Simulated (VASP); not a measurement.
# TiRh3 (Pm-3m) in VASP: notebook, part 2 of 2

VASP 6.6.1. Earlier steps stand in the parts before.

**3. Relaxation of cell and atoms, PBEsol**

This run uses another cell than the first one, of 13.71 Å³/atom.

INCAR reads:

```
ALGO = Fast
EDIFF = 1E-6
EDIFFG = -0.001
ENCUT = 600
GGA = PS
IBRION = 2
ISIF = 3
ISMEAR = -1
LASPH = T
LCHARG = F
LREAL = F
LWAVE = F
NELM = 80
NSW = 80
PREC = Accurate
SIGMA = 0.15
```

KPOINTS reads:

```
k-points
0
Gamma
  12 12 12
```

POSCAR reads:

```
TiRh3
1.0
    3.7996959774      0.0000000000      0.0000000000
    0.0000000000      3.7996959774      0.0000000000
    0.0000000000      0.0000000000      3.7996959774
Ti Rh
1 3
Direct
    0.0000000000      0.0000000000      0.0000000000
    0.0000000000      0.5000000000      0.5000000000
    0.5000000000      0.0000000000      0.5000000000
    0.5000000000      0.5000000000      0.0000000000
```

Potentials or basis: VASP PAW PBE potentials, release 64 (Ti_sv, Rh_pv).

Started as:

```
> cat potpaw_PBE.64/Ti_sv/POTCAR potpaw_PBE.64/Rh_pv/POTCAR > POTCAR
> mpirun -np 1 vasp_std > vasp.out
```

OUTCAR:

```text
EDIFF = 1E-6
   EDIFFG = -0.001
   ENCUT = 600
   GGA = PS
   IBRION = 2
   ISIF = 3
   ISMEAR = -1
   LASPH = T
   LREAL = F
   NELM = 80
   NSW = 80
   PREC = Accurate

 ion  position               nearest neighbor table
   1  0.000  0.000  0.000-   2 2.69   3 2.69   4 2.69   2 2.69   3 2.69   2 2.69   4 2.69   2 2.69
                             3 2.69   4 2.69   3 2.69   4 2.69
   2  0.000  0.500  0.500-   1 2.69   3 2.69   4 2.69   1 2.69   4 2.69   1 2.69   3 2.69   1 2.69
                             3 2.69   4 2.69   4 2.69   3 2.69
   3  0.500  0.000  0.500-   1 2.69   2 2.69   4 2.69   1 2.69   4 2.69   2 2.69   4 2.69   4 2.69
                             1 2.69   2 2.69   1 2.69   2 2.69
   4  0.500  0.500  0.000-   1 2.69   2 2.69   3 2.69   2 2.69   3 2.69   1 2.69   3 2.69   3 2.69
                             1 2.69   2 2.69   2 2.69   1 2.69

  LATTYP: Found a simple cubic cell.
 ALAT       =     3.7996959774

  Lattice vectors:

 A1 = (   3.7996959774,   0.0000000000,   0.0000000000)
 A2 = (   0.0000000000,   3.7996959774,   0.0000000000)
 A3 = (   0.0000000000,   0.0000000000,   3.7996959774)

Analysis of symmetry for initial positions (statically):
=====================================================================
 Subroutine PRICEL returns:
 Original cell was already a primitive cell.

 Routine SETGRP: Setting up the symmetry group for a
 simple cubic supercell.

 Subroutine GETGRP returns: Found 48 space group operations
 (whereof 48 operations were pure point group operations)
 out of a pool of 48 trial point group operations.

The static configuration has the point symmetry O_h .

Analysis of symmetry for dynamics (positions and initial velocities):
=====================================================================
 Subroutine PRICEL returns:
 Original cell was already a primitive cell.

 Routine SETGRP: Setting up the symmetry group for a
 simple cubic supercell.

[... 144 lines left out ...]
 maximum number of plane-waves:      1856
   NGX = 15   NGY = 15   NGZ = 15

--------------------------------------- Ionic step        1  -------------------------------------------

 number of electron      57.0000003 magnetization

 Free energy of the ion-electron system (eV)
  ---------------------------------------------------
  ext. energy  EPLUGINS =         0.00000000
  ---------------------------------------------------
  free energy    TOTEN  =       -35.43652595 eV

  energy without entropy =      -35.18205953  energy(sigma->0) =      -35.30929274

------------------------ aborting loop because EDIFF is reached ----------------------------------------

  FORCE on cell =-STRESS in cart. coord.  units (eV):
  Direction    XX          YY          ZZ          XY          YZ          ZX
  --------------------------------------------------------------------------------------
  -------------------------------------------------------------------------------------
  Total        0.1108366      0.1108366      0.1108366     -0.0000000     -0.0000000     -0.0000000
  in kB        3.2370328      3.2370328      3.2370328     -0.0000000     -0.0000000     -0.0000000
  external PRESSURE =       3.2370328 kB  Pullay stress =       0.0000000 kB
[... 95 lines left out ...]
  FREE ENERGIE OF THE ION-ELECTRON SYSTEM (eV)
  ---------------------------------------------------
  free  energy   TOTEN  =       -35.4366435113 eV

  energy  without entropy=      -35.1815602747  energy(sigma->0) =      -35.30910189

[... ionic steps 4 to 7 ...]

--------------------------------------- Ionic step        8  -------------------------------------------

 number of electron      57.0000005 magnetization

------------------------ aborting loop because EDIFF is reached ----------------------------------------
[... 71 lines left out ...]
--------------------------------------- Ionic step       10  -------------------------------------------

 number of electron      57.0000005 magnetization

 Free energy of the ion-electron system (eV)
  ---------------------------------------------------
  ext. energy  EPLUGINS =         0.00000000
  ---------------------------------------------------
  free energy    TOTEN  =       -35.43664417 eV

  energy without entropy =      -35.18158829  energy(sigma->0) =      -35.30911623

 E-fermi :  11.3849     XC(G=0): -13.8692

 val. band max:       11.3612192510   @ k =   0.3333   0.3333   0.0000
 cond. band min:      11.3873728902   @ k =   0.3333   0.0833   0.0000
 fundamental gap:      0.0261536393
 Fermi energy:        11.3848812265

 k-point     1 :       0.0000    0.0000    0.0000
  band No.  band energies     occupation
      1     -45.3401      2.00000
      2     -35.1872      2.00000
      3     -35.1872      2.00000
      4     -35.1872      2.00000
      5     -34.8798      2.00000
      6     -34.8798      2.00000
[... 877 lines left out ...]
     33      13.3202      0.00000
     34      13.5990      0.00000

 [... further k-points ...]
[... 5 lines left out ...]
  --------------------------------------------------------------------------------------
  -------------------------------------------------------------------------------------
  Total        0.0038386      0.0038386      0.0038386      0.0000000      0.0000000     -0.0000000
  in kB        0.1119296      0.1119296      0.1119296      0.0000000      0.0000000     -0.0000000
  external PRESSURE =       0.1119296 kB  Pullay stress =       0.0000000 kB
[... 19 lines left out ...]
  FREE ENERGIE OF THE ION-ELECTRON SYSTEM (eV)
  ---------------------------------------------------
  free  energy   TOTEN  =       -35.4366441671 eV

  energy  without entropy=      -35.1815882927  energy(sigma->0) =      -35.30911623

 reached required accuracy - stopping structural energy minimisation
```

CONTCAR:

```text
TiRh3
   1.00000000000000
     3.8017073345473587   -0.0000000000000000   -0.0000000000000000
    -0.0000000000000000    3.8017073345473587   -0.0000000000000000
     0.0000000000000000   -0.0000000000000000    3.8017073345473587
  Ti              Rh
     1     3
Direct
     0.0000000000000000    1.0000000000000000    0.0000000000000000
     1.0000000000000000    0.5000000000000000    0.5000000000000000
     0.5000000000000000    0.0000000000000000    0.5000000000000000
     0.5000000000000000    0.5000000000000000    0.0000000000000000

  0.00000000E+00  0.00000000E+00  0.00000000E+00
  0.00000000E+00  0.00000000E+00  0.00000000E+00
  0.00000000E+00  0.00000000E+00  0.00000000E+00
  0.00000000E+00  0.00000000E+00  0.00000000E+00
```

Run time: 5.8 min. Hardware: 1 thread of Intel Xeon 6975P-C (Granite Rapids), shared host; peak memory 0.29 GiB.

Results:

```yaml
Free_energy: -35.4366 eV
Relaxed_volume: 13.74 Å³/atom
Relaxed_cell: a = 3.802 Å, b = 3.802 Å, c = 3.802 Å, α = 90.00°, β = 90.00°, γ = 90.00°
Space_group_after_relaxing_to_0.1_Å: Pm-3m (No. 221)
Energy_gained_by_relaxing: 0.0 meV/atom
Ionic_steps: 10
Pressure_after_relaxing: 0.0 GPa
Band_gap_on_the_k_mesh: zero (an odd number of electrons rules out a gap without spin polarisation)
```

The path:
| step | energy change (eV) | largest force (eV/Å) | pressure (GPa) | volume (Å³) |
| --- | --- | --- | --- | --- |
| 1 | 0.0000 | 0.0000 | 0.32 | 54.86 |
| 2 | 0.0001 | 0.0000 | -0.60 | 55.08 |
| 3 | -0.0001 | 0.0000 | -0.01 | 54.95 |
| 4 | -0.0001 | 0.0000 | 0.02 | 54.95 |
| 5 | -0.0001 | 0.0000 | -0.01 | 54.95 |
| 6 | -0.0001 | 0.0000 | 0.06 | 54.94 |
| 7 | -0.0001 | 0.0000 | -0.01 | 54.95 |
| 8 | -0.0001 | 0.0000 | 0.09 | 54.95 |
| 9 | -0.0001 | 0.0000 | -0.03 | 54.95 |
| 10 | -0.0001 | 0.0000 | 0.01 | 54.95 |

Final structure:
```
Ti Rh
1.0
     3.80171    0.00000    0.00000
     0.00000    3.80171    0.00000
     0.00000    0.00000    3.80171
Ti Rh
1 3
Direct
  0.00000 0.00000 0.00000
  0.00000 0.50000 0.50000
  0.50000 0.00000 0.50000
  0.50000 0.50000 0.00000
```

Caveat: the PAW data sets were made with another functional, which shifts forces and pressure a little.

**4. Single point, PBEsol (strained)**

INCAR reads:

```
SYSTEM = TiRh3
PREC = Accurate ; ENCUT = 520
EDIFF = 1E-7 ; ISMEAR = 0
SIGMA = 0.1 ; LREAL = .FALSE.
LASPH = .TRUE. ; NELM = 80
ALGO = Fast ; ISIF = 2
LWAVE = .FALSE. ; LCHARG = .FALSE.
GGA = PS ; NBANDS = 36
```

KPOINTS reads:

```
regular mesh
0
G
  12 12 12
  0 0 0
```

POSCAR reads:

```
TiRh3
1.0
    3.7404767400      0.0000000000      0.0000000000
    0.0000000000      3.7404767400      0.0000000000
    0.0000000000      0.0000000000      3.7404767400
Ti Rh
1 3
Direct
    0.0000000000      0.0000000000      0.0000000000
    0.0000000000      0.5000000000      0.5000000000
    0.5000000000      0.0000000000      0.5000000000
    0.5000000000      0.5000000000      0.0000000000
```

Started as:

```
> cat potpaw_PBE.64/Ti_sv/POTCAR potpaw_PBE.64/Rh_pv/POTCAR > POTCAR
> mpirun -np 1 vasp_std > vasp.out
```

Run time: 2.1 min. Hardware: 1 thread of AMD EPYC 9R45 (Zen 5), shared host; peak memory 0.22 GiB.

Results (log left out):

| Property | Result |
| --- | --- |
| Free energy | -35.2086 eV |
| Pressure | 13.7 GPa |
| Band gap on the k mesh | zero (an odd number of electrons rules out a gap without spin polarisation) |

Levels at points of the mesh, in eV from the Fermi level:
| k point | band 27 | band 28 | band 29 | band 30 | band 31 | band 32 |
| --- | --- | --- | --- | --- | --- | --- |
| (0.00, 0.00, 0.00) | 1.47 | 1.47 | 1.47 | 2.92 | 2.92 | 3.64 |
| (0.50, 0.00, 0.00) | -1.20 | -1.00 | 0.12 | 1.13 | 1.13 | 1.48 |
| (0.50, 0.50, 0.00) | -1.67 | -1.29 | -0.83 | -0.81 | 1.56 | 1.56 |
| (0.50, 0.50, 0.50) | 1.00 | 1.00 | 1.00 | 1.14 | 1.14 | 1.14 |

Caveat: the cell differs from its parent crystal (strained); the cell stands under pressure; the PAW data sets were made with another functional, which shifts forces and pressure a little.

**5. Summary**

| task | cell | cutoff (eV) | smearing | gap on the mesh (eV) | pressure (GPa) |
| --- | --- | --- | --- | --- | --- |
| single point | a = 3.827 Å, 4 atoms | 520 | fermi-dirac 0.15 eV | none | -4.9 |
| relaxation of cell and atoms | relaxed from a = 3.800 Å, 4 atoms | 600 | fermi-dirac 0.15 eV | none | 0.0 |
| single point | a = 3.740 Å, 4 atoms | 520 | gaussian 0.1 eV | none | 13.7 |

Alike in all rows: level PBEsol; potentials or basis VASP PAW PBE potentials, release 64 (Ti_sv, Rh_pv); no spin polarisation; k mesh 12 × 12 × 12.

Caveats: the PAW data sets were made with another functional, which shifts forces and pressure a little; the cell stands under tension (at least some runs); the cell stands under pressure (at least some runs).

Absolute energies hang on the potentials; compare differences alone.
